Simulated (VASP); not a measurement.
# Ti2CuSb3 (P-4m2) in VASP: further runs, part 2 of 2

VASP 6.6.1.

**4. Single point, PBEsol**

This run uses another cell than the first one, of 19.14 Å³/atom.

File INCAR:

```
  PREC = Accurate
  ENCUT = 520
  EDIFF = 1E-7
  ISMEAR = 0
  SIGMA = 0.1
  LREAL = False
  LASPH = True
  NELM = 80
  ALGO = Normal
  ISIF = 2
  LWAVE = False
  LCHARG = False
  GGA = PS
  NBANDS = 34
```

File KPOINTS:

```
Automatic mesh
0
Gamma
  10 10 6
```

File POSCAR:

```
Ti2CuSb3
1.0
    3.7487213827      0.0000000000      0.0000000000
    0.0000000000      3.7487213827      0.0000000000
    0.0000000000      0.0000000000      8.1714280564
Ti Cu Sb
2 1 3
Direct
    0.0000000000      0.5000000000      0.7375011777
    0.5000000000      0.0000000000      0.2624988223
    0.0000000000      0.0000000000      0.0000000000
    0.0000000000      0.5000000000      0.3751423662
    0.5000000000      0.0000000000      0.6248576338
    0.5000000000      0.5000000000      0.0000000000
```

Potentials or basis: VASP PAW PBE potentials, release 64 (Ti_sv, Cu, Sb).

On the command line:

```console
cat potpaw_PBE.64/Ti_sv/POTCAR potpaw_PBE.64/Cu/POTCAR potpaw_PBE.64/Sb/POTCAR > POTCAR
mpirun -np 1 vasp_std > vasp.out
```

OUTCAR:

```text
PREC = Accurate
   ENCUT = 520
   EDIFF = 1E-7
   ISMEAR = 0
   LREAL = False
   LASPH = True
   NELM = 80
   ISIF = 2
   GGA = PS

 ion  position               nearest neighbor table
   1  0.000  0.500  0.738-   5 2.81   5 2.81   5 2.81   5 2.81   3 2.85   6 2.85   6 2.85   3 2.85
                             4 2.96
   2  0.500  0.000  0.262-   4 2.81   4 2.81   4 2.81   4 2.81   6 2.85   3 2.85   6 2.85   3 2.85
                             5 2.96
   3  0.000  0.000  0.000-   6 2.65   6 2.65   6 2.65   6 2.65   2 2.85   2 2.85   1 2.85   1 2.85

   4  0.000  0.500  0.375-   2 2.81   2 2.81   2 2.81   2 2.81   1 2.96   5 3.35   5 3.35   5 3.35
[... 1102 lines left out ...]
  Total        0.1348865      0.1348865      0.0853076      0.0000000      0.0000000      0.0000000
  in kB        1.8819795      1.8819795      1.1902390      0.0000000      0.0000000      0.0000000
  external PRESSURE =       1.6513993 kB  Pullay stress =       0.0000000 kB

 VOLUME and BASIS-vectors are now :
 -----------------------------------------------------------------------------
  energy-cutoff  :      520.00
  volume of cell :      114.83
      direct lattice vectors                 reciprocal lattice vectors
     3.748721383  0.000000000  0.000000000     0.266757622  0.000000000  0.000000000
     0.000000000  3.748721383  0.000000000     0.000000000  0.266757622  0.000000000
     0.000000000  0.000000000  8.171428056     0.000000000  0.000000000  0.122377630

 POSITION                                       TOTAL-FORCE (eV/Angst)
 -----------------------------------------------------------------------------------
      0.00000      1.87436      6.02644        -0.000000     -0.000000     -0.001784
      1.87436      0.00000      2.14499        -0.000000      0.000000      0.001784
      0.00000      0.00000      0.00000        -0.000000     -0.000000      0.000000
      0.00000      1.87436      3.06545         0.000000     -0.000000     -0.000063
      1.87436      0.00000      5.10598         0.000000     -0.000000      0.000063
      1.87436      1.87436      0.00000        -0.000000      0.000000      0.000000
 -----------------------------------------------------------------------------------
    total drift:                                0.000000      0.000000      0.000000

  FREE ENERGIE OF THE ION-ELECTRON SYSTEM (eV)
  ---------------------------------------------------
  free  energy   TOTEN  =       -36.8071334853 eV

  energy  without entropy=      -36.7805272082  energy(sigma->0) =      -36.79383035
```

OSZICAR:

```text
N       E                     dE             d eps       ncg     rms          rms(c)
DAV:   1     0.504538297385E+03    0.50454E+03   -0.22181E+04  5728   0.160E+03
DAV:   2     0.183605747208E+02   -0.48618E+03   -0.47336E+03  5864   0.444E+02
DAV:   3    -0.349633204843E+02   -0.53324E+02   -0.50934E+02  8664   0.139E+02
DAV:   4    -0.413278911820E+02   -0.63646E+01   -0.62900E+01  9968   0.386E+01
DAV:   5    -0.417584656408E+02   -0.43057E+00   -0.43025E+00  7934   0.762E+00    0.188E+01
DAV:   6    -0.397240021830E+02    0.20345E+01   -0.66290E+01  8116   0.145E+02    0.107E+01
DAV:   7    -0.367519926508E+02    0.29720E+01   -0.16819E+01  8080   0.625E+01    0.472E+00
DAV:   8    -0.368398327162E+02   -0.87840E-01   -0.15069E+00  9368   0.851E+00    0.240E+00
DAV:   9    -0.368293800665E+02    0.10453E-01   -0.35438E-01  8184   0.132E+01    0.128E+00
DAV:  10    -0.368115719677E+02    0.17808E-01   -0.18255E-01  8366   0.964E+00    0.661E-01
DAV:  11    -0.368070579551E+02    0.45140E-02   -0.35309E-02  8614   0.296E+00    0.133E-01
DAV:  12    -0.368071479694E+02   -0.90014E-04   -0.18048E-03  7274   0.292E-01    0.833E-02
DAV:  13    -0.368071258545E+02    0.22115E-04   -0.49934E-04  9462   0.243E-01    0.377E-02
DAV:  14    -0.368071351225E+02   -0.92680E-05   -0.57992E-05  8374   0.107E-01    0.103E-02
DAV:  15    -0.368071341473E+02    0.97517E-06   -0.95450E-06  8838   0.579E-02    0.114E-02
DAV:  16    -0.368071332880E+02    0.85928E-06   -0.34973E-06  7906   0.199E-02    0.304E-03
DAV:  17    -0.368071334878E+02   -0.19974E-06   -0.40249E-07  6772   0.838E-03    0.100E-03
DAV:  18    -0.368071334853E+02    0.24502E-08   -0.38522E-08  3386   0.354E-03
   1 F= -.36807133E+02 E0= -.36793830E+02  d E =-.266063E-01
```

stdout:

```text
POSCAR found type information on POSCAR TiCuSb
 POSCAR found :  3 types and       6 ions
 scaLAPACK will be used
 -----------------------------------------------------------------------------
|                                                                             |
|                                                                             |
|     You enforced a specific xc type in the INCAR file but a different       |
|     I HOPE YOU KNOW WHAT YOU ARE DOING!                                     |
|                                                                             |
 -----------------------------------------------------------------------------

 LDA part: xc-table for (Slater+PW92), standard interpolation
 POSCAR, INCAR and KPOINTS ok, starting setup
 FFT: planning ... GRIDC
 FFT: planning ... GRID_SOFT
 FFT: planning ... GRID
 WAVECAR not read
 entering main loop
```

Wall time 7 min (1 thread of AMD EPYC 7R13 (Zen 3), shared host); peak memory 0.41 GiB.

What came out:

| Item | Value |
| --- | --- |
| Free energy | -36.8071 eV |
| Pressure | 0.2 GPa |
| Band gap on the k mesh | zero (bands 25 and 26 overlap by 2.11 eV) |

Caveat: the PAW data sets were made with another functional, which shifts forces and pressure a little; spin-orbit coupling is left out, which moves the levels of the heavy elements.

**5. Relaxation of cell and atoms, PBEsol, target pressure 30 GPa, at which the enthalpy is minimised**

This run uses another cell than the first one, of 15.82 Å³/atom.

File INCAR:

```
  PREC = Accurate
  ENCUT = 600
  EDIFF = 1E-7
  ISMEAR = 0
  SIGMA = 0.1
  LREAL = False
  LASPH = True
  NELM = 60
  ALGO = Normal
  ISIF = 3
  LWAVE = False
  LCHARG = False
  GGA = PS
  IBRION = 2
  NSW = 70
  EDIFFG = -0.008
  PSTRESS = 300.0
```

KPOINTS is that of step 4.

File POSCAR:

```
Ti2CuSb3
1.0
    3.5213812278      0.0000000000      0.0000000000
    0.0000000000      3.5213812278      0.0000000000
    0.0000000000      0.0000000000      7.6524748270
Ti Cu Sb
2 1 3
Direct
    0.0000000000      0.5000000000      0.7376200909
    0.5000000000      0.0000000000      0.2623799091
    0.0000000000      0.0000000000      0.0000000000
    0.0000000000      0.5000000000      0.3765318091
    0.5000000000      0.0000000000      0.6234681909
    0.5000000000      0.5000000000      0.0000000000
```

Potentials or basis: VASP PAW PBE potentials, release 64 (Ti_sv, Cu, Sb).

On the command line:

```console
cat potpaw_PBE.64/Ti_sv/POTCAR potpaw_PBE.64/Cu/POTCAR potpaw_PBE.64/Sb/POTCAR > POTCAR
mpirun -np 1 vasp_std > vasp.out
```

OUTCAR:

```text
PREC = Accurate
   ENCUT = 600
   EDIFF = 1E-7
   ISMEAR = 0
   LREAL = False
   LASPH = True
   NELM = 60
   ISIF = 3
   GGA = PS
   IBRION = 2
   NSW = 70
   EDIFFG = -0.008
   PSTRESS = 300.0

 ion  position               nearest neighbor table
   1  0.000  0.500  0.738-   5 2.64   5 2.64   5 2.64   5 2.64   3 2.67   6 2.67   6 2.67   3 2.67
                             4 2.76
   2  0.500  0.000  0.262-   4 2.64   4 2.64   4 2.64   4 2.64   6 2.67   3 2.67   6 2.67   3 2.67
                             5 2.76
   3  0.000  0.000  0.000-   6 2.49   6 2.49   6 2.49   6 2.49   2 2.67   2 2.67   1 2.67   1 2.67

   4  0.000  0.500  0.377-   2 2.64   2 2.64   2 2.64   2 2.64   1 2.76   5 3.13   5 3.13   5 3.13
                             5 3.13   6 3.38   6 3.38
   5  0.500  0.000  0.623-   1 2.64   1 2.64   1 2.64   1 2.64   2 2.76   4 3.13   4 3.13   4 3.13
                             4 3.13   6 3.38   6 3.38
   6  0.500  0.500  0.000-   3 2.49   3 2.49   3 2.49   3 2.49   2 2.67   1 2.67   1 2.67   2 2.67
                             4 3.38   5 3.38   4 3.38   5 3.38

[... 452 lines left out ...]

  energy without entropy =      -35.23266850  energy(sigma->0) =      -35.24313775

 E-fermi :  11.7703     XC(G=0): -12.3023

 val. band max:       11.7701484191   @ k =   0.3000   0.1000   0.0000
 cond. band min:      11.7778647364   @ k =   0.2000   0.2000   0.1667
 fundamental gap:      0.0077163173
 Fermi energy:        11.7702602903

 k-point     1 :       0.0000    0.0000    0.0000
  band No.  band energies     occupation
      1     -44.3496      2.00000
      2     -44.3483      2.00000
      3     -20.8555      2.00000
      4     -20.8282      2.00000
      5     -20.8016      2.00000
      6     -20.8016      2.00000
[... 781 lines left out ...]
     29      13.8507      0.00000
     30      13.9046      0.00000

 [... further k-points ...]

------------------------ aborting loop because EDIFF is reached ----------------------------------------

  FORCE on cell =-STRESS in cart. coord.  units (eV):
  Direction    XX          YY          ZZ          XY          YZ          ZX
  --------------------------------------------------------------------------------------
  -------------------------------------------------------------------------------------
  Total       17.8614476     17.8614476     17.8572532      0.0000000      0.0000000     -0.0000000
  in kB      300.0338631    300.0338631    299.9634058      0.0000000      0.0000000     -0.0000000
  external PRESSURE =       0.0103774 kB  Pullay stress =     300.0000000 kB
[... 25 lines left out ...]
  energy  without entropy=      -35.2326684958  energy(sigma->0) =      -35.24313775

  enthalpy is  TOTEN    =       -17.3941753042 eV   P V=       17.8594316985

 reached required accuracy - stopping structural energy minimisation
```

CONTCAR:

```text
Ti2CuSb3
   1.00000000000000
     3.5322223265513886    0.0000000000000000    0.0000000000000000
     0.0000000000000000    3.5322223265513886    0.0000000000000000
     0.0000000000000000    0.0000000000000000    7.6447079761729961
  Ti              Cu              Sb
     2     1     3
Direct
     0.0000000000000000    0.5000000000000000    0.7371859446668455
     0.5000000000000000    0.0000000000000000    0.2628140553331546
     0.0000000000000000    0.0000000000000000    0.0000000000000000
     0.0000000000000000    0.5000000000000000    0.3761143959625368
     0.5000000000000000    0.0000000000000000    0.6238856040374633
     0.5000000000000000    0.5000000000000000    1.0000000000000000

  0.00000000E+00  0.00000000E+00  0.00000000E+00
  0.00000000E+00  0.00000000E+00  0.00000000E+00
  0.00000000E+00  0.00000000E+00  0.00000000E+00
  0.00000000E+00  0.00000000E+00  0.00000000E+00
  0.00000000E+00  0.00000000E+00  0.00000000E+00
  0.00000000E+00  0.00000000E+00  0.00000000E+00
```

Run time: 45 min. Hardware: 1 thread of Intel Xeon 8259CL, shared host; peak memory 0.44 GiB.

Results:

```
Free energy                                                : -35.2536 eV
Relaxed volume                                             : 15.90 Å³/atom
Relaxed cell                                               : a = 3.532 Å, b = 3.532 Å, c = 7.645 Å, α = 90.00°, β = 90.00°, γ = 90.00°
Space group after relaxing (to 0.1 Å)                      : P-4m2 (No. 115)
Energy change on relaxing (the run minimises the enthalpy) : -15.7 meV/atom
Ionic steps                                                : 7
Pressure after relaxing                                    : 30.0 GPa
Band gap on the k mesh                                     : zero (bands 25 and 26 overlap by 2.59 eV)
```

Forces on the atoms (eV/Å):
```
Ti   0.000  0.000  0.002
Ti   0.000  0.000 -0.002
Cu   0.000  0.000  0.000
Sb   0.000  0.000 -0.001
Sb   0.000  0.000  0.001
Sb   0.000  0.000  0.000
```

Step by step:
```tsv
step	energy change (eV)	largest force (eV/Å)	pressure (GPa)	volume (Å³)
1	0.0000	0.0376	31.19	94.89
2	-0.2972	0.0461	27.38	96.52
3	-0.1012	0.0256	29.93	95.42
4	-0.0942	0.0278	30.00	95.38
5	-0.0931	0.0311	30.01	95.38
6	-0.0935	0.0177	30.01	95.38
7	-0.0940	0.0021	30.00	95.38
```

Final structure:
```
CELL_PARAMETERS angstrom
3.53222 0.00000 0.00000
0.00000 3.53222 0.00000
0.00000 0.00000 7.64471
ATOMIC_POSITIONS crystal
Ti 0.00000 0.50000 0.73719
Ti 0.50000 0.00000 0.26281
Cu 0.00000 0.00000 0.00000
Sb 0.00000 0.50000 0.37611
Sb 0.50000 0.00000 0.62389
Sb 0.50000 0.50000 0.00000
```

Levels at points of the mesh, in eV from the Fermi level:
| k point | band 23 | band 24 | band 25 | band 26 | band 27 | band 28 |
| --- | --- | --- | --- | --- | --- | --- |
| (0.00, 0.00, 0.00) | -1.13 | -1.02 | 0.90 | 0.90 | 1.11 | 1.34 |
| (0.50, 0.00, 0.00) | -0.88 | -0.69 | 0.51 | 0.58 | 0.97 | 2.05 |
| (0.50, 0.50, 0.00) | -2.00 | -2.00 | -1.94 | -1.52 | -0.16 | 2.28 |
| (0.00, 0.00, 0.50) | -1.14 | -0.49 | 0.81 | 1.31 | 1.38 | 1.47 |
| (0.50, 0.00, 0.50) | -1.36 | -0.16 | 0.28 | 0.70 | 1.21 | 2.08 |
| (0.50, 0.50, 0.50) | -1.78 | -1.67 | -1.31 | -1.31 | -0.19 | 2.28 |

Caveat: the cell is relaxed towards a set pressure, so the run minimises the enthalpy, not the energy; the PAW data sets were made with another functional, which shifts forces and pressure a little; spin-orbit coupling is left out, which moves the levels of the heavy elements. Zero-point motion and thermal expansion aren't in these numbers.

**6. Relaxation of shape and atoms at fixed volume, PBEsol (19.71 Å³/atom)**

This run uses another cell than the first one, of 19.71 Å³/atom.

File INCAR:

```
SYSTEM = Ti2CuSb3
PREC = Accurate
ENCUT = 600
EDIFF = 1E-6
ISMEAR = 0
SIGMA = 0.1
LREAL = .False.
LASPH = .True.
NELM = 60
ALGO = Normal
ISIF = 4
LWAVE = .False.
LCHARG = .False.
GGA = PS
IBRION = 2
NSW = 50
EDIFFG = -0.01
```

File KPOINTS:

```
regular mesh
0
Gamma
  10 10 6
  0 0 0
```

File POSCAR:

```
Ti2CuSb3
1.0
    3.7858398520      0.0000000000      0.0000000000
    0.0000000000      3.7858398520      0.0000000000
    0.0000000000      0.0000000000      8.2523385193
Ti Cu Sb
2 1 3
Direct
    0.0000000000      0.5000000000      0.7375011759
    0.5000000000      0.0000000000      0.2624988241
    0.0000000000      0.0000000000      0.0000000000
    0.0000000000      0.5000000000      0.3751423662
    0.5000000000      0.0000000000      0.6248576338
    0.5000000000      0.5000000000      0.0000000000
```

Potentials or basis: VASP PAW PBE potentials, release 64 (Ti_sv, Cu, Sb).

On the command line:

```console
cat potpaw_PBE.64/Ti_sv/POTCAR potpaw_PBE.64/Cu/POTCAR potpaw_PBE.64/Sb/POTCAR > POTCAR
mpirun -np 1 vasp_std > vasp.out
```

It took 20 min on 1 thread of Intel Xeon 8259CL, shared host; peak memory 0.51 GiB.

Results (log left out):

```
Free energy                  : -36.7796 eV
Energy gained by relaxing    : 0.0 meV/atom
Ionic steps                  : 3
Pressure after relaxing      : -2.8 GPa
Largest force after relaxing : 0.008 eV/Å
Band gap on the k mesh       : zero (bands 25 and 26 overlap by 2.04 eV)
```

Forces on the atoms (eV/Å):
```
Ti   0.000  0.000 -0.003
Ti   0.000  0.000  0.003
Cu   0.000  0.000  0.000
Sb   0.000  0.000 -0.008
Sb   0.000  0.000  0.008
Sb   0.000  0.000  0.000
```

The path:
```csv
step,energy change (eV),largest force (eV/Å),pressure (GPa),volume (Å³)
1,0.0000,0.0270,-2.68,118.28
2,-0.0001,0.0176,-2.78,118.28
3,-0.0001,0.0081,-2.77,118.28
```

Final structure:
```xyz
6
Lattice="3.7844 0.0000 0.0000 0.0000 3.7844 0.0000 0.0000 0.0000 8.2587" Properties=species:S:1:pos:R:3 pbc="T T T"
Ti    3.7844    1.8922    6.0904
Ti    1.8922    0.0000    2.1683
Cu    0.0000    0.0000    0.0000
Sb    3.7844    1.8922    3.0955
Sb    1.8922    0.0000    5.1631
Sb    1.8922    1.8922    0.0000
```

Levels at points of the mesh, in eV from the Fermi level:
| k point | band 21 | band 22 | band 23 | band 24 | band 25 | band 26 | band 27 | band 28 | band 29 | band 30 |
| --- | --- | --- | --- | --- | --- | --- | --- | --- | --- | --- |
| (0.00, 0.00, 0.00) | -1.03 | -1.03 | -1.02 | -0.69 | 0.61 | 0.61 | 0.87 | 1.01 | 1.02 | 1.81 |
| (0.50, 0.00, 0.00) | -1.07 | -1.02 | -0.77 | -0.76 | 0.38 | 0.45 | 0.78 | 1.54 | 1.55 | 2.34 |
| (0.50, 0.50, 0.00) | -2.25 | -2.20 | -1.84 | -1.71 | -1.71 | -1.29 | 0.00 | 1.72 | 1.72 | 1.84 |
| (0.00, 0.00, 0.50) | -1.13 | -1.13 | -0.89 | -0.43 | 0.38 | 0.94 | 0.94 | 0.99 | 1.04 | 1.16 |
| (0.50, 0.00, 0.50) | -1.75 | -1.18 | -1.13 | -0.15 | 0.21 | 0.51 | 0.92 | 1.56 | 1.62 | 2.46 |
| (0.50, 0.50, 0.50) | -2.31 | -2.21 | -1.65 | -1.48 | -1.18 | -1.18 | -0.04 | 1.65 | 1.65 | 1.72 |

Caveat: the PAW data sets were made with another functional, which shifts forces and pressure a little; spin-orbit coupling is left out, which moves the levels of the heavy elements.

**7. The runs side by side**

```tsv
task	cell	cutoff (eV)	gap on the mesh (eV)	pressure (GPa)	largest force (eV/Å)
single point	a = 3.899, b = 3.899, c = 7.922 Å, 6 atoms, atomic positions A	520	none	-4.2	0.01
single point	a = 3.899, b = 3.899, c = 7.975 Å, 6 atoms, atomic positions B	520	none	-4.8	0.10
single point	a = 3.749, b = 3.749, c = 8.171 Å, 6 atoms, atomic positions C	520	none	0.2	-
relaxation of cell and atoms	relaxed to 30 GPa from a = 3.521, b = 3.521, c = 7.652 Å, 6 atoms, atomic positions D	600	none	30.0	-
relaxation of shape and atoms at fixed volume	relaxed from a = 3.786, b = 3.786, c = 8.252 Å, 6 atoms, atomic positions C	600	none	-2.8	0.01
```

Alike in all rows: level PBEsol; potentials or basis VASP PAW PBE potentials, release 64 (Ti_sv, Cu, Sb); no spin polarisation; k mesh 10 × 10 × 6; smearing gaussian 0.1 eV.

Caveats: the PAW data sets were made with another functional, which shifts forces and pressure a little; spin-orbit coupling is left out, which moves the levels of the heavy elements; the stress differs along the axes, from -6 to 0 GPa (at least some runs); the stress differs along the axes, from -7 to -1 GPa (at least some runs); the cell is relaxed towards a set pressure, so the run minimises the enthalpy, not the energy (at least some runs).

Total energies depend on the potentials used, so only differences within one code and one set of settings carry meaning.
